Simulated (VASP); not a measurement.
# BaTlO3 (Pm-3m) in VASP: further runs

The runs below take BaTlO3 through single point, with PBEsol.

All numbers are computed with VASP 6.6.1; they aren't measurements. Logs are shortened: lines on timing, memory, paths and dates and some standing lists are left out, and cuts for length are marked.

## (1) The cell of the first run

Symmetry: Pm-3m, No. 221, cubic system. The conventional cell has a = 4.169 Å, b = 4.169 Å, c = 4.169 Å, α = 90.00°, β = 90.00°, γ = 90.00°. Ba (site symmetry m-3m) has 12 O at 2.95 Å and 8 Tl at 3.61 Å within 3.9 Å. Tl (site symmetry m-3m) has 6 O at 2.08 Å within 2.8 Å. Within 2.8 Å of O (site symmetry 4/mmm) lie 2 Tl at 2.08 Å.

## (2) Single point, PBEsol

Input file INCAR:

```
SYSTEM = BaTlO3
ALGO = Normal ; EDIFF = 1E-6
ENCUT = 520 ; GGA = PS
ISIF = 2 ; ISMEAR = -1
LASPH = .TRUE. ; LCHARG = .TRUE.
LELF = .TRUE. ; LREAL = .FALSE.
LVHAR = .TRUE. ; LWAVE = .FALSE.
NBANDS = 28 ; NELM = 60
PREC = Accurate ; SIGMA = 0.01
```

Input file KPOINTS:

```
k-points
0
G
  5 5 5
  0 0 0
```

Input file POSCAR:

```
BaTlO3
1.0
    4.1687671804      0.0000000000      0.0000000000
    0.0000000000      4.1687671804      0.0000000000
    0.0000000000      0.0000000000      4.1687671804
Ba Tl O
1 1 3
Direct
    0.0000000000      0.0000000000      0.0000000000
    0.5000000000      0.5000000000      0.5000000000
    0.5000000000      0.5000000000      0.0000000000
    0.5000000000      0.0000000000      0.5000000000
    0.0000000000      0.5000000000      0.5000000000
```

Potentials or basis: VASP PAW PBE potentials, release 64 (Ba_sv, Tl_d, O).

Run with:

```bash
$ cat potpaw_PBE.64/Ba_sv/POTCAR potpaw_PBE.64/Tl_d/POTCAR potpaw_PBE.64/O/POTCAR > POTCAR
$ mpirun -np 1 vasp_std > vasp.out
```

OUTCAR:

```text
SYSTEM = BaTlO3
   EDIFF = 1E-6
   ENCUT = 520
   GGA = PS
   ISIF = 2
   ISMEAR = -1
   LASPH = .TRUE.
   LREAL = .FALSE.
   NELM = 60
   PREC = Accurate

 ion  position               nearest neighbor table
   1  0.000  0.000  0.000-   3 2.95   4 2.95   5 2.95   4 2.95   5 2.95   3 2.95   5 2.95   5 2.95
                             3 2.95   4 2.95   4 2.95   3 2.95   2 3.61   2 3.61   2 3.61   2 3.61
   2  0.500  0.500  0.500-   3 2.08   4 2.08   5 2.08   3 2.08   4 2.08   5 2.08   1 3.61   1 3.61
                             1 3.61   1 3.61   1 3.61   1 3.61   1 3.61   1 3.61
   3  0.500  0.500  0.000-   2 2.08   2 2.08   1 2.95   1 2.95   1 2.95   1 2.95
   4  0.500  0.000  0.500-   2 2.08   2 2.08   1 2.95   1 2.95   1 2.95   1 2.95
   5  0.000  0.500  0.500-   2 2.08   2 2.08   1 2.95   1 2.95   1 2.95   1 2.95

  LATTYP: Found a simple cubic cell.
 ALAT       =     4.1687671804

  Lattice vectors:

 A1 = (   4.1687671804,   0.0000000000,   0.0000000000)
 A2 = (   0.0000000000,   4.1687671804,   0.0000000000)
 A3 = (   0.0000000000,   0.0000000000,   4.1687671804)

Analysis of symmetry for initial positions (statically):
=====================================================================
 Subroutine PRICEL returns:
 Original cell was already a primitive cell.

 Routine SETGRP: Setting up the symmetry group for a
 simple cubic supercell.

 Subroutine GETGRP returns: Found 48 space group operations
 (whereof 48 operations were pure point group operations)
 out of a pool of 48 trial point group operations.

The static configuration has the point symmetry O_h .

Analysis of symmetry for dynamics (positions and initial velocities):
=====================================================================
 Subroutine PRICEL returns:
 Original cell was already a primitive cell.

 Routine SETGRP: Setting up the symmetry group for a
 simple cubic supercell.

 Subroutine GETGRP returns: Found 48 space group operations
 (whereof 48 operations were pure point group operations)
 out of a pool of 48 trial point group operations.

The dynamic configuration has the point symmetry O_h .

 Subroutine INISYM returns: Found 48 space group operations
 (whereof 48 operations are pure point group operations),
 and found     1 'primitive' translations

----------------------------------------------------------------------------------------

[... 83 lines left out ...]
   EDIFF  = 0.1E-05   stopping-criterion for ELM
   LREAL  =      F    real-space projection
   EDIFFG = 0.1E-04   stopping-criterion for IOM
   NSW    =      0    number of steps for IOM
   IBRION =     -1    ionic relax: 0-MD 1-quasi-New 2-CG
   NFREE  =      0    steps in history (QN), initial steepest desc. (CG)
   ISIF   =      2    stress and relaxation
   ISYM   =      2    0-nonsym 1-usesym 2-fastsym
   POTIM  = 0.5000    time-step for ionic-motion
   TEBEG  =    0.0;   TEEND  =   0.0 temperature during run
   PSTRESS=    0.0 pullay stress
   NELECT =      41.0000    total number of electrons
   NUPDOWN=      -1.0000    fix difference up-down
   EMIN   =  10.00;   EMAX   =-10.00  energy-range for DOS
   EFERMI =   0.00;   METHOD = LEGACY
   ISMEAR =    -1;   SIGMA  =   0.01  broadening in eV -4-tet -1-fermi 0-gaus
   EFERMI_NEDOS =   21; number of points for ismear=-14 and -15
   IALGO  =     38    algorithm
   IMIX   =      4    mixing-type and parameters
     AMIX     =   0.40;   BMIX     =  1.00
     AMIX_MAG =   1.60;   BMIX_MAG =  1.00
  volume/ion in A,a.u.               =      14.49        97.78
  Fermi-wavevector in a.u.,A,eV,Ry     =   1.354135  2.558943 24.948735  1.833680
  Thomas-Fermi vector in A             =   2.481332
   LORBIT       =      0    0 simple, 1 ext, 2 COOP (PROOUT), +10 PAW based schemes
   GGA     = PS    functional components
   LHFCALC =     F    Hartree Fock is set to
   AEXX    =    0.0000 exact exchange contribution
   IVDW    =     0    specifies the selected vdW correction
   LEPSILON=     F    determine dielectric tensor
   LRPA    =     F    only Hartree local field effects (RPA)
 non-spin polarized calculation
  energy-cutoff  :      520.00
  volume of cell :       72.45
 maximum number of plane-waves:      1961
 NGX is ok and might be reduce to    32
   NGX = 15   NGY = 15   NGZ = 15

 number of electron      41.0000002 magnetization

 Free energy of the ion-electron system (eV)
  ---------------------------------------------------
  ext. energy  EPLUGINS =         0.00000000
  ---------------------------------------------------
  free energy    TOTEN  =       -26.97734163 eV

  energy without entropy =      -26.97470530  energy(sigma->0) =      -26.97602347

 E-fermi :   3.5077     XC(G=0): -11.2387

 val. band max:        3.5051792130   @ k =   0.4000   0.2000   0.2000
 cond. band min:       4.5535568252   @ k =   0.4000   0.4000   0.4000
 fundamental gap:      1.0483776123
 Fermi energy:         3.5076979548

 k-point     1 :       0.0000    0.0000    0.0000
  band No.  band energies     occupation
      1     -21.3789      2.00000
      2     -13.9121      2.00000
      3     -13.2627      2.00000
      4     -13.2627      2.00000
      5      -6.5579      2.00000
      6      -6.5579      2.00000
[... 299 lines left out ...]
     27      12.6821      0.00000
     28      14.5487      0.00000

------------------------ aborting loop because EDIFF is reached ----------------------------------------

  FORCE on cell =-STRESS in cart. coord.  units (eV):
  Direction    XX          YY          ZZ          XY          YZ          ZX
  --------------------------------------------------------------------------------------
  -------------------------------------------------------------------------------------
  Total        4.7038428      4.7038428      4.7038428      0.0000000      0.0000000      0.0000000
  in kB      104.0256539    104.0256539    104.0256539      0.0000000      0.0000000      0.0000000
  external PRESSURE =     104.0256539 kB  Pullay stress =       0.0000000 kB

 VOLUME and BASIS-vectors are now :
 -----------------------------------------------------------------------------
  energy-cutoff  :      520.00
  volume of cell :       72.45
      direct lattice vectors                 reciprocal lattice vectors
     4.168767180  0.000000000  0.000000000     0.239879071  0.000000000  0.000000000
     0.000000000  4.168767180  0.000000000     0.000000000  0.239879071  0.000000000
     0.000000000  0.000000000  4.168767180     0.000000000  0.000000000  0.239879071

 POSITION                                       TOTAL-FORCE (eV/Angst)
 -----------------------------------------------------------------------------------
      0.00000      0.00000      0.00000         0.000000      0.000000      0.000000
      2.08438      2.08438      2.08438         0.000000      0.000000      0.000000
      2.08438      2.08438      0.00000         0.000000      0.000000      0.000000
      2.08438      0.00000      2.08438         0.000000      0.000000      0.000000
      0.00000      2.08438      2.08438         0.000000      0.000000      0.000000
 -----------------------------------------------------------------------------------
    total drift:                                0.000000     -0.000000     -0.000000

  FREE ENERGIE OF THE ION-ELECTRON SYSTEM (eV)
  ---------------------------------------------------
  free  energy   TOTEN  =       -26.9773416346 eV

  energy  without entropy=      -26.9747053018  energy(sigma->0) =      -26.97602347
```

OSZICAR:

```text
N       E                     dE             d eps       ncg     rms          rms(c)
DAV:   1     0.266296304765E+03    0.26630E+03   -0.22422E+04   560   0.142E+03
DAV:   2    -0.174231668796E+02   -0.28372E+03   -0.27492E+03   676   0.330E+02
DAV:   3    -0.308147485724E+02   -0.13392E+02   -0.13307E+02   672   0.701E+01
DAV:   4    -0.310401190525E+02   -0.22537E+00   -0.22490E+00   696   0.824E+00
DAV:   5    -0.310454142815E+02   -0.52952E-02   -0.52949E-02   656   0.101E+00    0.251E+01
DAV:   6    -0.271139808572E+02    0.39314E+01   -0.15688E+01   588   0.356E+01    0.225E+01
DAV:   7    -0.270504956213E+02    0.63485E-01   -0.12498E+00   600   0.740E+00    0.119E+01
DAV:   8    -0.269861805050E+02    0.64315E-01   -0.24365E-01   644   0.356E+00    0.217E+00
DAV:   9    -0.269775349799E+02    0.86455E-02   -0.27479E-02   644   0.116E+00    0.366E-01
DAV:  10    -0.269772663166E+02    0.26866E-03   -0.44843E-03   644   0.477E-01    0.137E-01
DAV:  11    -0.269773424277E+02   -0.76111E-04   -0.31632E-04   724   0.106E-01    0.402E-02
DAV:  12    -0.269773416032E+02    0.82457E-06   -0.23586E-05   592   0.305E-02    0.165E-02
DAV:  13    -0.269773416346E+02   -0.31470E-07   -0.12305E-06   492   0.896E-03
   1 F= -.26977342E+02 E0= -.26976023E+02  d E =-.263633E-02
```

stdout:

```text
POSCAR found type information on POSCAR BaTlO
 POSCAR found :  3 types and       5 ions
 scaLAPACK will be used
 -----------------------------------------------------------------------------
|                                                                             |
|                                                                             |
|     You enforced a specific xc type in the INCAR file but a different       |
|     I HOPE YOU KNOW WHAT YOU ARE DOING!                                     |
|                                                                             |
 -----------------------------------------------------------------------------

 LDA part: xc-table for (Slater+PW92), standard interpolation
 POSCAR, INCAR and KPOINTS ok, starting setup
 FFT: planning ... GRIDC
 FFT: planning ... GRID_SOFT
 FFT: planning ... GRID
 WAVECAR not read
 entering main loop
```

It took 14 s on 1 thread of Intel Xeon Platinum 8375C at 2.90GHz (Ice Lake), shared host; peak memory 0.18 GiB.

Results:

| Item | Value |
| --- | --- |
| Free energy | -26.9773 eV |
| Pressure | 10.4 GPa |
| Band gap on the k mesh | zero (an odd number of electrons rules out a gap without spin polarisation) |

Levels at points of the mesh, in eV from the Fermi level:
```
           k point  band 18  band 19  band 20  band 21  band 22  band 23  band 24  band 25
(0.00, 0.00, 0.00)    -0.96    -0.50    -0.50    -0.50     1.52     4.91     4.91     7.44
```

Caveat: the PAW data sets were made with another functional, which shifts forces and pressure a little; spin-orbit coupling is left out, which moves the levels of the heavy elements; an odd number of electrons without spin polarisation forces a metal; a magnetic or distorted state may lie lower.

## (3) Single point, PBEsol

This run uses another cell than the first one, of 15.15 Å³/atom.

Input file INCAR:

```
ALGO     = Normal         # electronic algorithm
EDIFF    = 1E-6           # SCF threshold, eV
ENCUT    = 520            # plane-wave cutoff, eV
GGA      = PS             # functional
ISIF     = 2              # what is computed and relaxed
ISMEAR   = -1             # smearing method
LASPH    = True           # aspherical terms in the spheres
LCHARG   = False          # write CHGCAR
LREAL    = False          # projectors in reciprocal space
LWAVE    = False          # write WAVECAR
NBANDS   = 28             # bands
NELM     = 60             # most SCF steps
PREC     = Accurate       # precision mode
SIGMA    = 0.01           # smearing width, eV
```

Input file KPOINTS:

```
k-points
0
Gamma
  5 5 5
```

POSCAR, as its differences from that of step 2:

```diff
@@ -2,5 +2,5 @@
 1.0
-    4.1687671804      0.0000000000      0.0000000000
-    0.0000000000      4.1687671804      0.0000000000
-    0.0000000000      0.0000000000      4.1687671804
+    4.2309967605      0.0000000000      0.0000000000
+    0.0000000000      4.2309967605      0.0000000000
+    0.0000000000      0.0000000000      4.2309967605
 Ba Tl O
```

Potentials or basis: VASP PAW PBE potentials, release 64 (Ba_sv, Tl_d, O).

Run with:

```bash
$ cat potpaw_PBE.64/Ba_sv/POTCAR potpaw_PBE.64/Tl_d/POTCAR potpaw_PBE.64/O/POTCAR > POTCAR
$ mpirun -np 1 vasp_std > vasp.out
```

OUTCAR:

```text
EDIFF = 1E-6
   ENCUT = 520
   GGA = PS
   ISIF = 2
   ISMEAR = -1
   LASPH = True
   LREAL = False
   NELM = 60
   PREC = Accurate

 ion  position               nearest neighbor table
   1  0.000  0.000  0.000-   3 2.99   4 2.99   5 2.99   4 2.99   5 2.99   3 2.99   5 2.99   5 2.99
                             3 2.99   4 2.99   4 2.99   3 2.99   2 3.66   2 3.66   2 3.66   2 3.66
   2  0.500  0.500  0.500-   3 2.12   4 2.12   5 2.12   3 2.12   4 2.12   5 2.12   1 3.66   1 3.66
                             1 3.66   1 3.66   1 3.66   1 3.66   1 3.66   1 3.66
   3  0.500  0.500  0.000-   2 2.12   2 2.12   1 2.99   1 2.99   1 2.99   1 2.99
   4  0.500  0.000  0.500-   2 2.12   2 2.12   1 2.99   1 2.99   1 2.99   1 2.99
   5  0.000  0.500  0.500-   2 2.12   2 2.12   1 2.99   1 2.99   1 2.99   1 2.99

  LATTYP: Found a simple cubic cell.
 ALAT       =     4.2309967605

  Lattice vectors:

 A1 = (   4.2309967605,   0.0000000000,   0.0000000000)
 A2 = (   0.0000000000,   4.2309967605,   0.0000000000)
 A3 = (   0.0000000000,   0.0000000000,   4.2309967605)

Analysis of symmetry for initial positions (statically):
=====================================================================
 Subroutine PRICEL returns:
 Original cell was already a primitive cell.

 Routine SETGRP: Setting up the symmetry group for a
 simple cubic supercell.

 Subroutine GETGRP returns: Found 48 space group operations
 (whereof 48 operations were pure point group operations)
 out of a pool of 48 trial point group operations.

The static configuration has the point symmetry O_h .

Analysis of symmetry for dynamics (positions and initial velocities):
=====================================================================
 Subroutine PRICEL returns:
 Original cell was already a primitive cell.

 Routine SETGRP: Setting up the symmetry group for a
 simple cubic supercell.

 Subroutine GETGRP returns: Found 48 space group operations
[... 112 lines left out ...]
   IMIX   =      4    mixing-type and parameters
     AMIX     =   0.40;   BMIX     =  1.00
     AMIX_MAG =   1.60;   BMIX_MAG =  1.00
  volume/ion in A,a.u.               =      15.15       102.22
  Fermi-wavevector in a.u.,A,eV,Ry     =   1.334218  2.521306 24.220239  1.780137
  Thomas-Fermi vector in A             =   2.463016
   LORBIT       =      0    0 simple, 1 ext, 2 COOP (PROOUT), +10 PAW based schemes
   GGA     = PS    functional components
   LHFCALC =     F    Hartree Fock is set to
   AEXX    =    0.0000 exact exchange contribution
   IVDW    =     0    specifies the selected vdW correction
   LEPSILON=     F    determine dielectric tensor
   LRPA    =     F    only Hartree local field effects (RPA)
 non-spin polarized calculation
  energy-cutoff  :      520.00
  volume of cell :       75.74
 maximum number of plane-waves:      2052
 NGX is ok and might be reduce to    32
   NGX = 15   NGY = 15   NGZ = 15

 number of electron      40.9999989 magnetization

 Free energy of the ion-electron system (eV)
  ---------------------------------------------------
  ext. energy  EPLUGINS =         0.00000000
  ---------------------------------------------------
  free energy    TOTEN  =       -27.13027115 eV

  energy without entropy =      -27.12769460  energy(sigma->0) =      -27.12898287

 E-fermi :   3.0573     XC(G=0): -11.0035

 val. band max:        3.0420735130   @ k =   0.4000   0.2000   0.2000
 cond. band min:       3.0691622386   @ k =   0.4000   0.4000   0.4000
 fundamental gap:      0.0270887256
 Fermi energy:         3.0572819263

 k-point     1 :       0.0000    0.0000    0.0000
  band No.  band energies     occupation
      1     -21.8807      2.00000
      2     -14.0666      2.00000
      3     -13.4271      2.00000
      4     -13.4271      2.00000
      5      -7.0350      2.00000
      6      -7.0350      2.00000
[... 299 lines left out ...]
     27      12.0424      0.00000
     28      13.7840      0.00000

------------------------ aborting loop because EDIFF is reached ----------------------------------------

  FORCE on cell =-STRESS in cart. coord.  units (eV):
  Direction    XX          YY          ZZ          XY          YZ          ZX
  --------------------------------------------------------------------------------------
  -------------------------------------------------------------------------------------
  Total        2.1461646      2.1461646      2.1461646     -0.0000000      0.0000000     -0.0000000
  in kB       45.3989209     45.3989209     45.3989209     -0.0000000      0.0000000     -0.0000000
  external PRESSURE =      45.3989209 kB  Pullay stress =       0.0000000 kB

 VOLUME and BASIS-vectors are now :
 -----------------------------------------------------------------------------
  energy-cutoff  :      520.00
  volume of cell :       75.74
      direct lattice vectors                 reciprocal lattice vectors
     4.230996761  0.000000000  0.000000000     0.236350925  0.000000000  0.000000000
     0.000000000  4.230996761  0.000000000     0.000000000  0.236350925  0.000000000
     0.000000000  0.000000000  4.230996761     0.000000000  0.000000000  0.236350925

 POSITION                                       TOTAL-FORCE (eV/Angst)
 -----------------------------------------------------------------------------------
      0.00000      0.00000      0.00000         0.000000      0.000000      0.000000
      2.11550      2.11550      2.11550         0.000000      0.000000      0.000000
      2.11550      2.11550      0.00000         0.000000      0.000000      0.000000
      2.11550      0.00000      2.11550         0.000000      0.000000      0.000000
      0.00000      2.11550      2.11550         0.000000      0.000000      0.000000
 -----------------------------------------------------------------------------------
    total drift:                                0.000000     -0.000000     -0.000000

  FREE ENERGIE OF THE ION-ELECTRON SYSTEM (eV)
  ---------------------------------------------------
  free  energy   TOTEN  =       -27.1302711459 eV

  energy  without entropy=      -27.1276945961  energy(sigma->0) =      -27.12898287
```

stdout:

```text
POSCAR found type information on POSCAR BaTlO
 POSCAR found :  3 types and       5 ions
 scaLAPACK will be used
 -----------------------------------------------------------------------------
|                                                                             |
|                                                                             |
|     You enforced a specific xc type in the INCAR file but a different       |
|     I HOPE YOU KNOW WHAT YOU ARE DOING!                                     |
|                                                                             |
 -----------------------------------------------------------------------------

 LDA part: xc-table for (Slater+PW92), standard interpolation
 POSCAR, INCAR and KPOINTS ok, starting setup
 FFT: planning ... GRIDC
 FFT: planning ... GRID_SOFT
 FFT: planning ... GRID
 WAVECAR not read
 entering main loop
```

It took 14 s on 1 thread of Intel Xeon Platinum 8375C at 2.90GHz (Ice Lake), shared host; peak memory 0.18 GiB.

Results:

```yaml
Free_energy: -27.1303 eV
Pressure: 4.5 GPa
Band_gap_on_the_k_mesh: zero (an odd number of electrons rules out a gap without spin polarisation)
```

Levels at points of the mesh, in eV from the Fermi level:
| k point | band 18 | band 19 | band 20 | band 21 | band 22 | band 23 | band 24 | band 25 |
| --- | --- | --- | --- | --- | --- | --- | --- | --- |
| (0.00, 0.00, 0.00) | -0.81 | -0.42 | -0.42 | -0.42 | 1.18 | 4.95 | 4.95 | 7.19 |

Caveat: the PAW data sets were made with another functional, which shifts forces and pressure a little; spin-orbit coupling is left out, which moves the levels of the heavy elements; an odd number of electrons without spin polarisation forces a metal; a magnetic or distorted state may lie lower.

(Continued in part 2 of 2.)
